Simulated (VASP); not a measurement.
# H-terminated Si(111): relaxation, ionisation energy and affinity

Where do the bulk band edges lie against the vacuum outside H-terminated Si(111)?

Method: PBEsol; plane waves and PAW (Si), in the first sound run; inputs show where later runs differ, in VASP 6.6.1.

The experiments to compare with:

For Si, diamond cubic (unstructured n-type silicon wafer, reference for black silicon, 300 K), “Enhanced near-infrared absorber: two-step fabricated structured black silicon and its device application” (2018, pmc:6179974) gives, by absorptance spectroscopy with Tauc analysis: band gap (indirect optical gap from Tauc plot of Kubelka-Munk function) 1.12 eV [Extrapolated Tauc tangent of Kubelka-Munk function at room temperature; phonon-assisted …].

Most raw output is cut from this account.

### Step 1. The structure

The structure is cubic, space group Fd-3m (No. 227). The conventional cell has a = 5.430 Å, b = 5.430 Å, c = 5.430 Å, α = 90.00°, β = 90.00°, γ = 90.00°. Nearest to Si lie 4 Si at 2.35 Å.

Structure file:

```xyz
2
Lattice="0.0000 2.7150 2.7150 2.7150 0.0000 2.7150 2.7150 2.7150 0.0000" Properties=species:S:1:pos:R:3 pbc="T T T"
Si    0.0000    0.0000    0.0000
Si    1.3575    1.3575    1.3575
```

### Step 2. Relaxing the bulk crystal

First cell and atoms are relaxed at a raised cutoff, so that later runs start from this functional's own cell.

INCAR

```
SYSTEM = Si
PREC = Accurate
ENCUT = 350
EDIFF = 1E-06
NELM = 120
ISMEAR = 0
SIGMA = 0.03
LREAL = .FALSE.
ALGO = Normal
GGA = PS
NBANDS = 10
LORBIT = 11
LWAVE = .FALSE.
LCHARG = .FALSE.
KPAR = 4
IBRION = 2
NSW = 40
ISIF = 3
EDIFFG = -0.02
POTIM = 0.4
```

POSCAR

```
Si
1.0
    0.0000000000      2.7150000000      2.7150000000
    2.7150000000      0.0000000000      2.7150000000
    2.7150000000      2.7150000000      0.0000000000
Si
2
Direct
    0.0000000000      0.0000000000      0.0000000000
    0.2500000000      0.2500000000      0.2500000000
```

KPOINTS

```
Automatic mesh
0
Gamma
6 6 6
0 0 0
```

The projector-augmented-wave data sets are Si (PBE family, release 64).

Command:

```console
> mpirun -np 4 vasp_std
```

Wall time 3 s (4 MPI ranks of Intel Xeon Platinum 8488C (Sapphire Rapids), shared host); peak memory 0.48 GiB.

The PAW data sets were made with PBE, which is usual practice but a small mismatch for other functionals. The run keeps the 48 symmetry operations of its start, so it cannot find a distortion of lower symmetry.

Step by step:

```
step  energy less that of the first step (eV)  largest force (eV/Å)  pressure (GPa)  volume (Å³)
   1                                   0.0000                0.0000            0.33        40.03
   2                                  -0.0001                0.0000           -0.12        40.22
```

| conventional cell, symmetrised | before | after | change |
| --- | --- | --- | --- |
| a (Å) | 5.430 | 5.439 | +0.2 % |
| b (Å) | 5.430 | 5.439 | +0.2 % |
| c (Å) | 5.430 | 5.439 | +0.2 % |
| volume (Å³/atom) | 20.01 | 20.11 | +0.5 % |

The relaxed structure:

```xyz
2
Lattice="0.0000 2.7194 2.7194 2.7194 0.0000 2.7194 2.7194 2.7194 0.0000" Properties=species:S:1:pos:R:3 pbc="T T T"
Si    0.0000    0.0000    0.0000
Si    1.3597    1.3597    1.3597
```

This step gave:

| Item | Value |
| --- | --- |
| electronic cycles | 15 |
| electrons | 8 |
| free energy (TOTEN) | -11.47 eV |
| Fermi energy | 5.888 eV |

The run ended after 2 ionic steps, 0.000 eV below its first step, once forces and stress met EDIFFG = -0.02.

### Step 3. Band edges of the bulk

A static bulk run at the slab's cutoff gives the band edges and the core potentials that tie them to the slab.

INCAR

```
SYSTEM = Si
PREC = Normal
ENCUT = 320
EDIFF = 1E-06
NELM = 120
ISMEAR = 0
SIGMA = 0.03
LREAL = .FALSE.
ALGO = Normal
GGA = PS
NBANDS = 10
LORBIT = 11
LWAVE = .FALSE.
LCHARG = .FALSE.
KPAR = 4
```

POSCAR

```
Si
1.0
    0.0000000000      2.7193632737      2.7193632737
    2.7193632737      0.0000000000      2.7193632737
    2.7193632737      2.7193632737      0.0000000000
Si
2
Direct
    0.0000000000      0.0000000000      0.0000000000
    0.2500000000      0.2500000000      0.2500000000
```

KPOINTS

```
Automatic mesh
0
Gamma
14 14 14
0 0 0
```

Command:

```console
> mpirun -np 4 vasp_std
```

Wall time 4 s (4 MPI ranks); peak memory 0.47 GiB; 13 s of CPU time.

The gap is read on the k-mesh alone, so it is an upper bound where the band edges lie off the mesh.

This step gave:

```yaml
electronic_cycles: 11
free_energy_toten: -11.49 eV
fermi_energy: 5.871 eV
metallic: no
gap_on_the_k_mesh: 0.4662 eV
least_direct_gap_on_the_k_mesh: 2.517 eV
```

### Step 4. Surface relaxation

This step: PBEsol; plane waves and PAW (Si, H) (VASP 6.6.1).

System of this step: H-terminated Si(111). The cell holds 12 atoms: 10 Si and 2 H. Its edges and angles: a = 3.846 Å, b = 3.846 Å, c = 32.285 Å, α = 90.0°, β = 90.0°, γ = 60.0°. It derives from Si. 10 layers of Si at this functional's lattice, H on top and H below. Vacuum lies along c.

All atoms relax at the fixed cell.

INCAR

```
SYSTEM = Si5H
PREC = Normal
ENCUT = 320
EDIFF = 1E-05
NELM = 120
ISMEAR = 0
SIGMA = 0.03
LREAL = .FALSE.
ALGO = Fast
GGA = PS
NBANDS = 33
LORBIT = 11
LWAVE = .FALSE.
LCHARG = .FALSE.
KPAR = 4
IBRION = 2
NSW = 60
ISIF = 2
EDIFFG = -0.03
POTIM = 0.4
MAXMIX = 40
IDIPOL = 3
LDIPOL = .TRUE.
DIPOL = 0.5 0.5 0.5
```

POSCAR

```
Si5H
1.0
    3.8457604227      0.0000000000      0.0000000000
    1.9228802113      3.3305262229      0.0000000000
    0.0000000000      0.0000000000     32.2852135038
Si H
10 2
Direct
    0.3333333300      0.3333333300      0.2933231300
    0.6666666700      0.6666666700      0.3176380600
    0.6666666700      0.6666666700      0.3905828400
    0.0000000000      0.0000000000      0.4148977600
    0.0000000000      0.0000000000      0.4878425400
    0.3333333300      0.3333333300      0.5121574600
    0.3333333300      0.3333333300      0.5851022400
    0.6666666700      0.6666666700      0.6094171600
    0.6666666700      0.6666666700      0.6823619400
    0.0000000000      0.0000000000      0.7066768700
    0.3333333300      0.3333333300      0.2477914500
    0.0000000000      0.0000000000      0.7522085500
```

KPOINTS

```
Automatic mesh
0
Gamma
9 9 1
0 0 0
```

Potentials, in the order of the species: Si and H (PBE family, release 64).

Command:

```console
> mpirun -np 4 vasp_std
```

Elapsed: 59 s, on 4 MPI ranks; peak memory 0.99 GiB; 3.9 min of CPU time.

The run keeps the 12 symmetry operations of its start, so it cannot find a distortion of lower symmetry.

Step by step:

```csv
step,energy less that of the first step (eV),largest force (eV/Å)
1,0.0000,0.8533
2,-0.0238,0.3574
3,-0.0302,0.0520
4,-0.0302,0.0553
5,-0.0304,0.0191
```

The atoms that moved most (Å):

```
atom     dx     dy      dz  length
 Si1  0.000  0.000   0.023   0.023
Si10  0.000  0.000  -0.023   0.023
 H11  0.000  0.000  -0.018   0.018
 H12  0.000  0.000   0.018   0.018
```

The relaxed structure:

```xyz
12
Lattice="3.8458 0.0000 0.0000 1.9229 3.3305 0.0000 0.0000 0.0000 32.2852" Properties=species:S:1:pos:R:3
Si    1.9229    1.1102    9.4930
Si    3.8458    2.2204   10.2537
Si    3.8458    2.2204   12.6076
Si    0.0000    0.0000   13.3950
Si    0.0000    0.0000   15.7499
Si    1.9229    1.1102   16.5353
Si    1.9229    1.1102   18.8902
Si    3.8458    2.2204   19.6777
Si    3.8458    2.2204   22.0315
Si    0.0000    0.0000   22.7922
H     1.9229    1.1102    7.9822
H     0.0000    0.0000   24.3031
```

Numbers from this step:

```
electronic cycles              : 44
electrons                      : 42
free energy (TOTEN)            : -63.7002 eV
Fermi energy                   : 0.5792 eV
dipole moment                  : 0, 0, 0 e·Å
gap on the k-mesh              : 0.7766 eV
least direct gap on the k-mesh : 1.606 eV
```

The run ended after 5 ionic steps, 0.030 eV below its first step, once the forces on the free atoms met EDIFFG = -0.03.

### Step 5. Vacuum level and density of states

A static run writes the electrostatic potential without exchange and correlation (LVHAR), which is flat in the vacuum and gives the level to count from. The dipole correction cancels the field that unlike faces would set up across the vacuum.

INCAR

```
SYSTEM = Si5H
PREC = Normal
ENCUT = 320
EDIFF = 1E-06
NELM = 120
ISMEAR = 0
SIGMA = 0.03
LREAL = .FALSE.
ALGO = Fast
GGA = PS
NBANDS = 33
LORBIT = 11
LWAVE = .FALSE.
LCHARG = .TRUE.
KPAR = 4
IDIPOL = 3
LDIPOL = .TRUE.
DIPOL = 0.5 0.5 0.5
LVHAR = .TRUE.
LVACPOTAV = .TRUE.
NEDOS = 1500
```

POSCAR

```
Si5H
1.0
    3.8457604227      0.0000000000      0.0000000000
    1.9228802113      3.3305262229      0.0000000000
    0.0000000000      0.0000000000     32.2852135038
Si H
10 2
Direct
    0.3333333300      0.3333333300      0.2940355004
    0.6666666700      0.6666666700      0.3175972484
    0.6666666700      0.6666666700      0.3905053970
    0.0000000000      0.0000000000      0.4148949598
    0.0000000000      0.0000000000      0.4878364631
    0.3333333300      0.3333333300      0.5121635369
    0.3333333300      0.3333333300      0.5851050402
    0.6666666700      0.6666666700      0.6094946030
    0.6666666700      0.6666666700      0.6824027516
    0.0000000000      0.0000000000      0.7059644996
    0.3333333300      0.3333333300      0.2472388088
    0.0000000000      0.0000000000      0.7527611912
```

KPOINTS is that of step 4.

KPOINTS_OPT

```
Line mode
14
Line-mode
Reciprocal
  0.00000000   0.00000000   0.00000000 GAMMA
  0.00000000  -0.50000000   0.00000000 M

  0.00000000  -0.50000000   0.00000000 M
  0.33333333  -0.33333333   0.00000000 K

  0.33333333  -0.33333333   0.00000000 K
  0.00000000   0.00000000   0.00000000 GAMMA
```

Command:

```console
> mpirun -np 4 vasp_std
```

Wall time 76 s (4 MPI ranks); peak memory 1.1 GiB.

This step gave:

```yaml
electronic_cycles: 28
fermi_energy: 0.5468 eV
least_gap_on_mesh_and_path: 0.7765 eV
least_direct_gap_on_mesh_and_path: 1.606 eV
vacuum_levels: 5.111, 5.111 eV
ionisation_potentials_of_the_upper_and_lower_face: 4.694, 4.694 eV
electron_affinities_of_the_upper_and_lower_face: 3.918, 3.918 eV
```

Electronic bands along the path, in eV, zero at the valence-band top; v1 is the highest filled band, c1 the lowest empty one:

```
          point     v4     v3     v2     v1    c1    c2    c3    c4
              Γ  -0.27  -0.27   0.00   0.00  1.61  1.77  2.03  2.36
0.46 of the way  -1.39  -0.96  -0.95  -0.62  1.42  1.68  2.03  2.36
              M  -2.05  -1.60  -1.54  -1.24  0.79  1.07  1.18  1.57
0.46 of the way  -2.57  -2.47  -1.94  -1.60  1.34  2.33  2.55  2.62
              K  -2.53  -2.30  -2.30  -2.18  1.97  1.97  2.08  3.01
0.46 of the way  -2.08  -2.06  -1.75  -0.91  2.21  2.22  3.03  3.05
              Γ  -0.27  -0.27   0.00   0.00  1.61  1.77  2.03  2.36
```

Of the projections kept (Si, H), the largest for each band there; the rest of the weight can lie on other orbitals:

| point | v4 | v3 | v2 | v1 | c1 | c2 | c3 | c4 |
| --- | --- | --- | --- | --- | --- | --- | --- | --- |
| Γ | Si 1.00 | Si 1.00 | Si 1.00 | Si 1.00 | Si 1.00 | Si 0.99 | Si 0.97 | Si 0.97 |
| M | Si 1.00 | Si 1.00 | Si 0.94 | Si 1.00 | Si 1.00 | Si 1.00 | Si 0.94 | Si 1.00 |
| K | Si 1.00 | Si 0.98 | Si 0.98 | Si 1.00 | Si 0.93 | Si 0.93 | Si 1.00 | Si 0.86 |
| Γ | Si 1.00 | Si 1.00 | Si 1.00 | Si 1.00 | Si 1.00 | Si 0.99 | Si 0.97 | Si 0.97 |

The planar average of the electrostatic potential oscillates, so the rows of the table below give means over windows of 3.14 Å about each position, cut where the curve ends. Its maxima inside the range that stand out by 2 % of the span (Å: eV): 11.4: 2.02, 14.6: 2.04, 17.7: 2.04, 20.9: 2.02. Its minima: 9.9: -13.8, 13.0: -13.4, 16.1: -13.4, 19.3: -13.4, 22.4: -13.8.

Zero at the Fermi level. Table of planar average of the electrostatic potential by height; means over each step:

height (Å), planar average of the electrostatic potential (eV) and a bar from the least value:
```
     1.57        4.6 ##############################
     4.71        4.6 ##############################
     7.85        1.5 #####################
    10.99       -5.9 
    14.13       -5.8 
    17.27       -5.8 
    20.41       -5.8 
    23.55       -3.4 #######
    26.69        4.5 ##############################
    29.83        4.6 ##############################
```

Density of states in the PAW spheres, an atom over height of the layer and energy from the Fermi level.

Ten even steps from '_' (0.000 states/eV) to '@' (0.341 states/eV), each cell a mean:
```
________________________
________________________
__..____..____..____..__
__::::::--------::::::__
__====++**++++**++====__
__++**++********++**++__
..**@@@@##@@@@##@@@@**..
..%%@@@@%%####%%@@@@%%..
::**##%%%%****%%%%##**::
::********####********::
==##++==++****++==++##==
++%%**--========--**%%++
++##++++++++++++++++##++
______....____....______
::....::::::::::::....::
....::--::====::--::....
..::::::::....::::::::..
::==++====----====++==::
::**%%%%########%%%%**::
..==++--**++++**--++==..
__....................__
__--................--__
```
Columns: height of the layer (Å) from 8 to 24.3 (not evenly spaced); rows upwards: energy from the Fermi level (eV) from -7.9 to 0.5.

Electrostatic potential energy in the ca plane at fractional y = 0.000, with atoms of Si and H within 0.2 Å of it. With pseudopotentials it is smooth inside the atoms' cores, unlike the true potential.

Ten even steps from '0' (-52 eV) to '9' (5 eV), each cell a mean:
```
00279999999999999830006768999999999999999999
33789999999999999874258999999999999999999999
88899999999999999988889999999999999999999999
99889999988899999889999999999999999999999999
99889999888889999888999999999999999999999999
99889999888889999889999999999999999999999999
88899999999999999988899999999999999999999999
67899999999999999987678999999999999999999999
00589999999999999851027889999999999999999999
00179999999999999720005657999999999999999999
```
Columns run along c (16.0 Å, from fractional 0.48 to 0.98 of the cell; values clipped at the 3rd and 97th percentile), rows up along a (3.8 Å). Atoms in or near the plane, at fractional coordinates: Si at (0.49, 0.00), Si at (0.71, 0.00), H at (0.75, 0.00).

Valence density in the ca plane at fractional y = 0.000, with atoms of Si and H within 0.2 Å of it. It is the smooth field of the valence electrons, not physical close to the nuclei.

Ten steps, logarithmic in the rise over the least value, from '0' (-0.1 e/Å³) to '9' (1.3 e/Å³), each cell a mean:
```
56775544445444455676578997544444444444444444
77776544555555455677777766544444444444444444
77766555566665555677766554444444444444444444
67766556677766556677655444444444444444444444
66666566778876656666654444444444444444444444
66666556778776556666655444444444444444444444
67766555667765556677765544444444444444444444
77766555556555555677776665444444444444444444
77776544455544455677678886544444444444444444
04765544444444445675078998544444444444444444
```
Columns run along c (16.0 Å, from fractional 0.48 to 0.98 of the cell), rows up along a (3.8 Å). Atoms in or near the plane, at fractional coordinates: Si at (0.49, 0.00), Si at (0.71, 0.00), H at (0.75, 0.00).

The map of layer states is cut here 0.5 eV above the Fermi level, so it leaves out the states above that.

The vacuum level lies 4.69 eV above the highest filled level at the upper face; both faces agree, as the slab has next to no dipole.

The program found no field-free point at its default tolerance, but its printed level agrees with the flat part of the planar average.

### Step 6. Lining up bulk and slab

This step: band edges against the vacuum, PBEsol; plane waves and PAW (VASP 6.6.1).

Derived from the runs above.

This step gave:

```
ionisation energy : 4.597 eV
offset spread     : 0.003100 eV
bulk gap          : 0.4662 eV
slab gap          : 0.7765 eV
electron affinity : 4.131 eV
```

The averaged core potentials of the four middle atoms lie -5.232 eV from those of the bulk run. The bulk valence top (5.746 eV), moved by that offset, is taken from the upper vacuum level (5.111 eV).

### Step 7. Outcome

```
ionisation energy : 4.60 eV
electron affinity : 4.13 eV
```

What this shows: The bulk valence-band top lies 4.60 eV below the vacuum of H-terminated Si(111), and the conduction-band bottom 4.13 eV. The slab's least gap is 0.78 eV, against 0.47 eV in the bulk. Confinement widens it, surface states can narrow it, and the two gaps need not lie at the same wave vector; the faces' own affinities count to the slab's lowest empty state. The offsets of the four middle atoms spread by 0.00 eV; a shift common to all four would not show in it. The bulk edges are read on a mesh, so a band minimum between its points makes the gap too large and the affinity too small. One thickness was run. Semilocal band edges put the valence top too high and the gap too small.

Computed beside measured:

```
                         quantity  measured           PBEsol
band gap (gap on the k-mesh) (eV)      1.12  0.47 (-0.65 eV)
```

Measured values from pmc:6179974 (2018).

Verdict: The band gap is off by -0.65 eV. Local and semilocal functionals usually give gaps below the measured ones. The computed gap is read on a k-mesh, which can miss the band edges. An optical gap can lie under the band gap by the exciton's binding. Zero-point and thermal motion shift the measured gap.

[Lines on the potential files, build, host, timing and source positions are cut from VASP's logs without a mark.]

[Logs are printed without paths, hosts, clocks, repeated set-up lines and the standing remarks that a program may print on its own settings, such as how far it seeks lower states.]

[Hosts, paths, dates, database ids (printed as entryN), source tags and the programs' standing remarks are cut or masked in the printed files.]

[Runs that stopped without an error message from VASP are left out.]

[In band tables of VASP the shares of atoms and orbitals are scaled to a sum of 1 inside the atoms' spheres.]
